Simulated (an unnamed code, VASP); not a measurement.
# Cross-check of CoO between VASP and the unnamed code, part 2 of 3

Wanted: the spread between two codes on one cell, functional and k mesh. The cell is taken from a series of runs on this material, whose earlier steps may have relaxed, scaled, displaced or heated it; both programs get it as it stands.

VASP 6.6.1 and the unnamed code.

So far: Set-up; the unnamed code: single point, PBEsol, DFT+U, pair 1.

## 3. VASP: single point, PBEsol, DFT+U, pair 1

Level of this step: PBEsol, DFT+U (Co d 2.31 eV), spin-polarised from a ferromagnetic start; plane waves and PAW (Co, O) (VASP).

The same cell, functional, mesh and smearing now go to VASP, with its own data sets.

Lines of VASP's logs that name or quote its potential files are left out.

File INCAR:

```
SYSTEM = CoO
PREC = Accurate
ENCUT = 520
EDIFF = 1E-06
NELM = 200
ISMEAR = -1
SIGMA = 0.05
LREAL = .FALSE.
ALGO = Normal
GGA = PS
NBANDS = 36
ISPIN = 2
MAGMOM = 2.57 2.57 2.57 0.27 0.27 0.27
LDAU = .TRUE.
LDAUTYPE = 2
LDAUL = 2 -1
LDAUU = 2.31 0
LDAUJ = 0 0
LDAUPRINT = 1
LASPH = .TRUE.
LMAXMIX = 4
LORBIT = 11
LWAVE = .FALSE.
LCHARG = .FALSE.
ISIF = 2
GGA_COMPAT = .FALSE.
KPAR = 2
```

File POSCAR:

```
CoO
1.0
    0.0000000000     -2.1315000000     -2.1315000000
   -4.2630000000      0.0000000000      0.0000000000
    2.1315000000      4.2630000000     -2.1315000000
Co O
3 3
Direct
    0.6666666667      0.6666666667      0.3333333333
    0.3333333333      0.3333333333      0.6666666667
    0.0000000000      0.0000000000      0.0000000000
    0.6666666667      0.1666666667      0.3333333333
    0.3333333333      0.8333333333      0.6666666667
    0.0000000000      0.5000000000      0.0000000000
```

File KPOINTS:

```
Automatic mesh
0
Gamma
8 8 8
0 0 0
```

The projector-augmented-wave data sets are Co and O (PBE family, release 64).

Launch:

```bash
> mpirun -np 2 vasp_std
```

Numbers of over 12 decimals in the logs are rounded to 6 here.

The log of the run:

```text
[banner, memory and clock lines left out]
running    2 mpi-ranks, on    1 nodes
 distrk:  each k-point on    1 cores,    2 groups
 distr:  one band on    1 cores,    1 groups

 POSCAR found type information on POSCAR CoO
 POSCAR found :  2 types and       6 ions
|                                                                             |
|               ----> ADVICE to this user running VASP <----                  |
|                                                                             |
|     You enforced a specific xc type in the INCAR file but a different       |
|     [... a line on the potential file left out ...]
|     I HOPE YOU KNOW WHAT YOU ARE DOING!                                     |
|                                                                             |

 LDA part: xc-table for (Slater+PW92), standard interpolation
 POSCAR, INCAR and KPOINTS ok, starting setup
 FFT: planning ... GRIDC
 FFT: planning ... GRID_SOFT
 FFT: planning ... GRID
 WAVECAR not read
 entering main loop
       N       E                     dE             d eps       ncg     rms          rms(c)
DAV:   1     0.427827613739E+03    0.42783E+03   -0.20074E+04 13768   0.153E+03
DAV:   2     0.130931133802E+02   -0.41473E+03   -0.37544E+03 13972   0.369E+02
DAV:   3    -0.424109063048E+02   -0.55504E+02   -0.51920E+02 15272   0.148E+02
DAV:   4    -0.442356535729E+02   -0.18247E+01   -0.18084E+01 15552   0.284E+01
DAV:   5    -0.442797256041E+02   -0.44072E-01   -0.44058E-01 18752   0.392E+00    0.269E+01
DAV:   6    -0.399588771081E+02    0.43208E+01   -0.52362E+01 18088   0.938E+01    0.316E+01
DAV:   7    -0.379788374358E+02    0.19800E+01   -0.12831E+01 17512   0.638E+01    0.140E+01
DAV:   8    -0.380764088902E+02   -0.97571E-01   -0.17232E+00 18632   0.135E+01    0.751E+00
DAV:   9    -0.381989550608E+02   -0.12255E+00   -0.95292E-01 20980   0.121E+01    0.418E+00
DAV:  10    -0.383245163565E+02   -0.12556E+00   -0.43963E-01 19484   0.685E+00    0.329E+00
DAV:  11    -0.382039723366E+02    0.12054E+00   -0.20756E-01 18780   0.281E+00    0.291E+00
DAV:  12    -0.380976060748E+02    0.10637E+00   -0.21496E+00 19128   0.608E+00    0.157E+00
DAV:  13    -0.381600297040E+02   -0.62424E-01   -0.10536E-01 19724   0.219E+00    0.203E+00
DAV:  14    -0.381735471149E+02   -0.13517E-01   -0.13746E-02 18856   0.953E-01    0.207E+00
DAV:  15    -0.380930016251E+02    0.80545E-01   -0.14534E-01 18576   0.220E+00    0.106E+00
DAV:  16    -0.380760709590E+02    0.16931E-01   -0.23022E-01 18760   0.200E+00    0.332E-01
DAV:  17    -0.380773556798E+02   -0.12847E-02   -0.51920E-03 14704   0.597E-01    0.195E-01
DAV:  18    -0.380770419131E+02    0.31377E-03   -0.10542E-02 17948   0.474E-01    0.133E-01
DAV:  19    -0.380769181255E+02    0.12379E-03   -0.38049E-04 16160   0.142E-01    0.815E-02
DAV:  20    -0.380768204354E+02    0.97690E-04   -0.13867E-03 19188   0.163E-01    0.365E-02
DAV:  21    -0.380768118377E+02    0.85978E-05   -0.77460E-05 17472   0.575E-02    0.113E-02
DAV:  22    -0.380768105411E+02    0.12966E-05   -0.32568E-06  9156   0.101E-02    0.731E-03
DAV:  23    -0.380768097739E+02    0.76718E-06   -0.42867E-06  7208   0.883E-03
   1 F= -.38076810E+02 E0= -.38026018E+02  d E =-.101583E+00  mag=     8.9962
```

Parts of OUTCAR (step 3):

```text
ion  position               nearest neighbor table
   1  0.667  0.667  0.333-   6 2.13   4 2.13   5 2.13   4 2.13   6 2.13   5 2.13   2 3.01   3 3.01
                             2 3.01   3 3.01   2 3.01   3 3.01   3 3.01   3 3.01   2 3.01   2 3.01
   2  0.333  0.333  0.667-   6 2.13   5 2.13   6 2.13   5 2.13   4 2.13   4 2.13   3 3.01   1 3.01
                             1 3.01   3 3.01   1 3.01   3 3.01   3 3.01   3 3.01   1 3.01   1 3.01
   3  0.000  0.000  0.000-   4 2.13   5 2.13   4 2.13   6 2.13   6 2.13   5 2.13   2 3.01   1 3.01
                             2 3.01   1 3.01   2 3.01   1 3.01   1 3.01   1 3.01   2 3.01   2 3.01
   4  0.667  0.167  0.333-   3 2.13   1 2.13   2 2.13   1 2.13   3 2.13   2 2.13
   5  0.333  0.833  0.667-   3 2.13   2 2.13   3 2.13   2 2.13   1 2.13   1 2.13
   6  0.000  0.500  0.000-   1 2.13   2 2.13   1 2.13   3 2.13   3 2.13   2 2.13

  LATTYP: Found a body centered orthorhombic cell.
 ALAT       =     3.0143962082
 B/A-ratio  =     1.4142135624
 C/A-ratio  =     3.0000000000

 Subroutine GETGRP returns: Found  8 space group operations
 (whereof  8 operations were pure point group operations)

The static configuration has the point symmetry D_2h.

 Found     95 irreducible k-points:

   k-points           NKPTS =     95   k-points in BZ     NKDIM =     95   number of bands    NBANDS=     36

   dimension x,y,z NGX =    24 NGY =   32 NGZ =   40
   dimension x,y,z NGXF=    48 NGYF=   64 NGZF=   80

   ENCUT  =  520.0 eV  38.22 Ry    6.18 a.u.   5.60  7.93  9.71*2*pi/ulx,y,z

   NELECT =      45.0000    total number of electrons

 k-points in reciprocal lattice and weights: Automatic mesh
   0.00000000  0.00000000  0.00000000       0.002
   0.12500000  0.00000000  0.00000000       0.008
   0.25000000  0.00000000  0.00000000       0.008
   0.37500000  0.00000000  0.00000000       0.008
   0.50000000  0.00000000  0.00000000       0.004
   0.00000000  0.12500000 -0.00000000       0.008
   0.12500000  0.12500000  0.00000000       0.016
   0.25000000  0.12500000 -0.00000000       0.016
   0.37500000  0.12500000  0.00000000       0.016
[...]
o =  1.0073  v =  0.0000 -0.0000 -0.8660  0.0000 -0.5000  0.0000  0.0000  0.0000  0.0000  0.0000      0.0000  0.0000  0.0000  0.0000  0.0000  0.0000  0.0000  0.0000  0.0000  0.0000
  o =  1.0073  v =  0.0000  0.0006 -0.5000 -0.0000  0.8660  0.0000  0.0000  0.0000  0.0000  0.0000      0.0000  0.0000  0.0000  0.0000  0.0000  0.0000  0.0000  0.0000  0.0000  0.0000

 average (electrostatic) potential at core
       1 -81.1295       2 -81.1295       3 -81.1295       4 -67.9230       5 -67.9230
       6 -67.9230

 E-fermi :   7.4323

 spin component 1
 k-point     1 :       0.0000    0.0000    0.0000
  band No.  band energies     occupation
    ...
     23       4.8810      1.00000
     24       4.9080      1.00000
     25       4.9080      1.00000
     26       6.4106      1.00000
     27       6.4106      1.00000
     28       8.6645      0.00000
     29      15.8767      0.00000
     30      15.8767      0.00000
     31      16.1796      0.00000
     32      16.1796      0.00000
    ...

 k-point     2 :       0.1250    0.0000    0.0000
  band No.  band energies     occupation
    ...
     23       4.8895      1.00000
     24       4.9005      1.00000
     25       5.2857      1.00000
     26       5.8912      1.00000
     27       6.3195      1.00000
     28       9.4933      0.00000
     29      15.7048      0.00000
     30      15.7365      0.00000
     31      16.5870      0.00000
     32      16.8663      0.00000
    ...

 k-point     3 :       0.2500    0.0000    0.0000
  band No.  band energies     occupation
    ...
     23       4.7264      1.00000
     24       5.1120      1.00000
     25       5.5892      1.00000
     26       5.6652      1.00000
     27       6.0445      1.00000
     28      11.1550      0.00000
     29      14.9168      0.00000
     30      15.6907      0.00000
     31      17.2583      0.00000
     32      17.5188      0.00000
    ...

 k-point     4 :       0.3750    0.0000    0.0000
  band No.  band energies     occupation
    ...
     23       4.7722      1.00000
     24       4.8634      1.00000
     25       5.1693      1.00000
     26       5.8650      1.00000
     27       6.4670      1.00000
     28      12.8535      0.00000
     29      13.8770      0.00000
     30      15.4724      0.00000
     31      17.0480      0.00000
     32      17.4649      0.00000
    ...

 k-point     5 :       0.5000    0.0000    0.0000
  band No.  band energies     occupation
    ...
     23       4.8908      1.00000
     24       5.0198      1.00000
     25       5.0198      1.00000
     26       6.3585      1.00000
     27       6.3585      1.00000
     28      13.4221      0.00000
     29      14.3503      0.00000
     30      14.3503      0.00000
     31      17.5024      0.00000
     32      17.6723      0.00000
    ...

 k-point     6 :       0.0000    0.1250   -0.0000
  band No.  band energies     occupation
    ...
     23       5.0495      1.00000
     24       5.1759      1.00000
     25       5.3809      1.00000
     26       6.1459      1.00000
     27       6.7096      1.00000
     28       9.1500      0.00000
     29      15.2032      0.00000
     30      15.2844      0.00000
     31      16.3765      0.00000
     32      16.4384      0.00000
    ...

  Total       -3.9736612     -3.9757033     -3.9757033     -0.0000000      0.0044578      0.0000000
  in kB     -109.5706283   -109.6269394   -109.6269394     -0.0000000      0.1229213      0.0000000
  external PRESSURE =    -109.6081690 kB  Pullay stress =       0.0000000 kB

  energy-cutoff  :      520.00
  volume of cell :       58.10
      direct lattice vectors                 reciprocal lattice vectors
     0.000000000 -2.131500000 -2.131500000     0.000000000 -0.156384393 -0.312768786
    -4.263000000  0.000000000  0.000000000    -0.234576589  0.078192196 -0.078192196
     2.131500000  4.263000000 -2.131500000     0.000000000  0.156384393 -0.156384393

 POSITION                                       TOTAL-FORCE (eV/Angst)
 -----------------------------------------------------------------------------------
     -2.13150     -0.00000     -2.13150        -0.000000     -0.000000      0.000000
      0.00000      2.13150     -2.13150         0.000000     -0.000000      0.000000
      0.00000      0.00000      0.00000         0.000000     -0.000000     -0.000000
     -0.00000     -0.00000     -2.13150        -0.000000      0.000000      0.000000
     -2.13150      2.13150     -2.13150        -0.000000      0.000000      0.000000
     -2.13150      0.00000      0.00000         0.000000      0.000000      0.000000
 -----------------------------------------------------------------------------------
    total drift:                                0.000000     -0.000000     -0.000000

  FREE ENERGIE OF THE ION-ELECTRON SYSTEM (eV)
  ---------------------------------------------------
  free  energy   TOTEN  =       -38.0768097739 eV

  energy  without entropy=      -37.9752266656  energy(sigma->0) =      -38.02601822

 total charge
# of ion       s       p       d       tot
------------------------------------------
    1        0.300   0.365   7.134   7.799
    2        0.300   0.365   7.134   7.799
    3        0.300   0.365   7.134   7.799
    4        1.547   3.417   0.000   4.965
    5        1.547   3.417   0.000   4.965
    6        1.547   3.417   0.000   4.965
--------------------------------------------------
tot          5.541  11.346  21.403  38.291

 magnetization (x)
# of ion       s       p       d       tot
------------------------------------------
    1        0.020   0.017   2.655   2.692
    2        0.020   0.017   2.655   2.692
    3        0.020   0.017   2.655   2.692
    4        0.026   0.254   0.000   0.280
    5        0.026   0.254   0.000   0.280
    6        0.026   0.254   0.000   0.280
--------------------------------------------------
tot          0.137   0.814   7.965   8.915

[... 6 further parts left out ...]
```

The magnetic state follows from one typed start and may not be the lowest.

## 4. Differences

Known differences besides the potentials themselves: VASP starts from the moments at which the unnamed code ended; U acts on the PAW sphere in VASP and on atomic orbitals in the unnamed code, so only states and trends compare; the data sets hold 69 valence electrons in the unnamed code (on its default PAW (the set named soft_2) files) and 45 in VASP; the cutoff is 420 eV in the unnamed code and 520 eV in VASP; the unnamed code makes its cores anew for this functional, VASP keeps those of its PBE data sets; site moments are counted in spheres of each program's own size. Total energies have different zeros and are not compared.

Compared:

```
          quantity  unnamed  VASP  difference
 total moment (μB)    9.00  9.00        0.00
moment on Co1 (μB)    2.57  2.69       -0.12
moment on Co2 (μB)    2.57  2.69       -0.12
moment on Co3 (μB)    2.57  2.69       -0.12
 moment on O4 (μB)    0.27  0.28       -0.01
 moment on O5 (μB)    0.27  0.28       -0.01
 moment on O6 (μB)    0.27  0.28       -0.01
```

## 5. The unnamed code: single point, PBEsol, DFT+U, pair 2

With cell and atoms fixed, the geometry can't cause a difference; cores, projectors, grids and the points listed under the comparison can.

The cell is taken from a series of runs on this material, whose earlier steps may have relaxed, scaled, displaced or heated it; both programs get it as it stands.

File input.yaml:

```yaml
crystal:
  lattice:
    - [0.0, -2.1315, -2.1315]
    - [-4.263, 0.0, 0.0]
    - [2.1315, 4.263, -2.1315]
  atoms:
    - { symbol: Co, position: [0.666666667, 0.666666667, 0.333333333], spin: 3.0 }
    - { symbol: Co, position: [0.333333333, 0.333333333, 0.666666667], spin: 3.0 }
    - { symbol: Co, position: [0.0, 0.0, 0.0], spin: -3.0 }
    - { symbol: O, position: [0.666666667, 0.166666667, 0.333333333] }
    - { symbol: O, position: [0.333333333, 0.833333333, 0.666666667] }
    - { symbol: O, position: [0.0, 0.5, 0.0] }
magnetization:
  spin_polarized: true
kpoints:
  mp_grid: { grid: [8, 8, 8] }
hamiltonian:
  xc: pbesol
  hubbard:
    sites:
      - { species: Co, l: d, u_eff: 2.31 }
      - { site: 0, l: d, u_eff: 2.31, starting_ns: [{ spin: up, occupation_matrix: co1_major }, { spin: down, occupation_matrix: co1_minor }] }
      - { site: 1, l: d, u_eff: 2.31, starting_ns: [{ spin: up, occupation_matrix: co1_major }, { spin: down, occupation_matrix: co1_minor }] }
      - { site: 2, l: d, u_eff: 2.31, starting_ns: [{ spin: up, occupation_matrix: co1_minor }, { spin: down, occupation_matrix: co1_major }] }
    projectors: ortho-atomic
    occupation_matrices:
      co1_major:
        matrix:
          - [0.996, 0.0, 0.0, 0.0, 0.0]
          - [0.0, 0.998, 0.0, 0.0, 0.0]
          - [0.0, 0.0, 0.998, 0.0, 0.0]
          - [0.0, 0.0, 0.0, 0.996, 0.0]
          - [0.0, 0.0, 0.0, 0.0, 0.998]
      co1_minor:
        matrix:
          - [0.189, -0.062, -0.062, 0.0, -0.125]
          - [-0.062, 0.659, -0.293, -0.108, 0.293]
          - [-0.062, -0.293, 0.659, 0.108, 0.293]
          - [0.0, -0.108, 0.108, 0.189, 0.0]
          - [-0.125, 0.293, 0.293, 0.0, 0.659]
scf:
  occupations: { method: fermi_dirac, width: 0.05 }
output:
  eigenvalues: true
```

Launch:

```bash
> dft run input.yaml --threads 4 --pin off --max-ram 8192MiB --backend cpu --events-out ev --progress --plain --runs-dir out
```

The log of the run:

```text
[...]
Crystal: 6 atoms, lattice volume = 58.104 Å³
Basis set: ecut = 420 eV, 1105 PW (Γ)
Bands: 47, of which v1, the nominal top of the filled ones, is band 35 counted from 1 (34 counted from 0)
Symmetry: 2 space group operations
k-points: 260 of 512
[...]
Starting moments: Σ|m| = 9 μB on 3 of 6 sites
[...]
k-point 1 ↑: bands = [... 31 lower, 11.3041, 11.3358, 12.1347, 12.4182, 12.6485, 14.5655, 15.0925, 15.1597, ... 8 higher]
  k-point 2 ↑: bands = [... 31 lower, 11.3583, 11.5495, 12.1384, 12.3803, 12.6972, 14.5768, 15.1094, 15.9283, ... 8 higher]
  k-point 259 ↓: bands = [... 31 lower, 12.6547, 12.8600, 14.8116, 15.0205, 15.3895, 16.2265, 16.5566, 16.7462, ... 8 higher]
Occupation matrices written to <dir>
[key lines of the parts left out:]
SCF converged after 19 iterations
Magnetization: 3.0000 μB (36.0000 up, 33.0000 down)
Free energy (F): -16954.846400 eV
Fermi energy:    13.771883 eV
```

Elapsed: 34 s, on 4 threads of Arm Neoverse V2, shared host; peak memory 1.3 GiB.

## 6. VASP: single point, PBEsol, DFT+U, pair 2

The same cell, functional, mesh and smearing now go to VASP, with its own data sets.

INCAR, as its differences from that of step 3:

```diff
@@ -10,5 +10,5 @@
 GGA = PS
-NBANDS = 36
+NBANDS = 33
 ISPIN = 2
-MAGMOM = 2.57 2.57 2.57 0.27 0.27 0.27
+MAGMOM = 2.53 2.53 -2.49 0.09 0.09 0.09
 LDAU = .TRUE.
```

POSCAR is that of step 3.

KPOINTS is that of step 3.

Launch:

```bash
> mpirun -np 2 vasp_std
```

The log of the run:

```text
[banner, memory and clock lines left out]
running    2 mpi-ranks, on    1 nodes
[...]
[... a notice as in an earlier step ...]

 LDA part: xc-table for (Slater+PW92), standard interpolation
 POSCAR, INCAR and KPOINTS ok, starting setup
[...]
entering main loop
       N       E                     dE             d eps       ncg     rms          rms(c)
DAV:   1     0.423285611283E+03    0.42329E+03   -0.20409E+04 12612   0.167E+03
DAV:   2     0.133773993200E+02   -0.40991E+03   -0.37536E+03 12859   0.388E+02
DAV:   3    -0.419607284898E+02   -0.55338E+02   -0.52140E+02 14870   0.160E+02
DAV:   4    -0.439243418541E+02   -0.19636E+01   -0.19470E+01 14874   0.320E+01
[...]
DAV:  25    -0.383154672958E+02   -0.36533E-05   -0.10478E-05 16779   0.366E-02    0.311E-02
DAV:  26    -0.383154644658E+02    0.28300E-05   -0.41216E-06 11370   0.378E-02    0.693E-03
DAV:  27    -0.383154643796E+02    0.86243E-07   -0.80251E-07  7017   0.102E-02
   1 F= -.38315464E+02 E0= -.38281837E+02  d E =-.672542E-01  mag=     3.0239
```

From OUTCAR (step 6):

```text
  Total       -2.8255986     -4.3425343     -4.3425343      0.0000000     -1.3639518      0.0000000
  in kB      -77.9136924   -119.7420192   -119.7420192      0.0000000    -37.6099152      0.0000000
  external PRESSURE =    -105.7992436 kB  Pullay stress =       0.0000000 kB

 POSITION                                       TOTAL-FORCE (eV/Angst)
 -----------------------------------------------------------------------------------
     -2.13150     -0.00000     -2.13150         0.000000      0.074200     -0.074200
      0.00000      2.13150     -2.13150        -0.000000     -0.074200      0.074200
      0.00000      0.00000      0.00000         0.000000     -0.000000     -0.000000
     -0.00000     -0.00000     -2.13150         0.000000      0.029167     -0.029167
     -2.13150      2.13150     -2.13150        -0.000000     -0.029167      0.029167
     -2.13150      0.00000      0.00000        -0.000000     -0.000000     -0.000000
 -----------------------------------------------------------------------------------
    total drift:                                0.000000     -0.000000     -0.000000

  FREE ENERGIE OF THE ION-ELECTRON SYSTEM (eV)
  ---------------------------------------------------
  free  energy   TOTEN  =       -38.3154643796 eV

  energy  without entropy=      -38.2482101739  energy(sigma->0) =      -38.28183728

 magnetization (x)
# of ion       s       p       d       tot
------------------------------------------
    1        0.013   0.012   2.616   2.642
    2        0.013   0.012   2.616   2.642
    3       -0.007  -0.006  -2.563  -2.577
    4        0.009   0.087   0.000   0.095
    5        0.009   0.087   0.000   0.095
    6        0.009   0.086   0.000   0.095
--------------------------------------------------
tot          0.046   0.277   2.669   2.992

[... 1 part as in an earlier step ...]

[... 2 further parts left out ...]
[key lines of the parts left out:]
E-fermi :   7.5719
```

The run ends at a pressure of -10.58 GPa, with forces up to 0.10 eV/Å.

## 7. Differences

What differs besides the data sets and the points named for the pairs above, as far as they apply: the data sets hold 69 valence electrons in the unnamed code (on its default PAW (the set named soft_2) files) and 45 in VASP. Total energies have different zeros and are not compared.

Both answers:

```
          quantity  unnamed  VASP  difference
 total moment (μB)    3.00   3.02       -0.02
moment on Co1 (μB)    2.53   2.64       -0.11
moment on Co2 (μB)    2.53   2.64       -0.11
moment on Co3 (μB)   -2.49  -2.58       +0.09
 moment on O4 (μB)    0.09   0.10       -0.01
 moment on O5 (μB)    0.09   0.10       -0.01
 moment on O6 (μB)    0.09   0.10        0.00
```

(Part 2 of 3 ends here.)

[Lines on the potential files, build, host, timing and source positions are cut from VASP's logs without a mark.]

[Logs are printed without paths, hosts, clocks, repeated set-up lines and the standing remarks that a program may print on its own settings, such as how far it seeks lower states.]

[Hosts, paths, dates, database ids (printed as entryN), source tags and the programs' standing remarks are cut or masked in the printed files.]

[VASP runs that did not converge can be left out without a line of their own.]
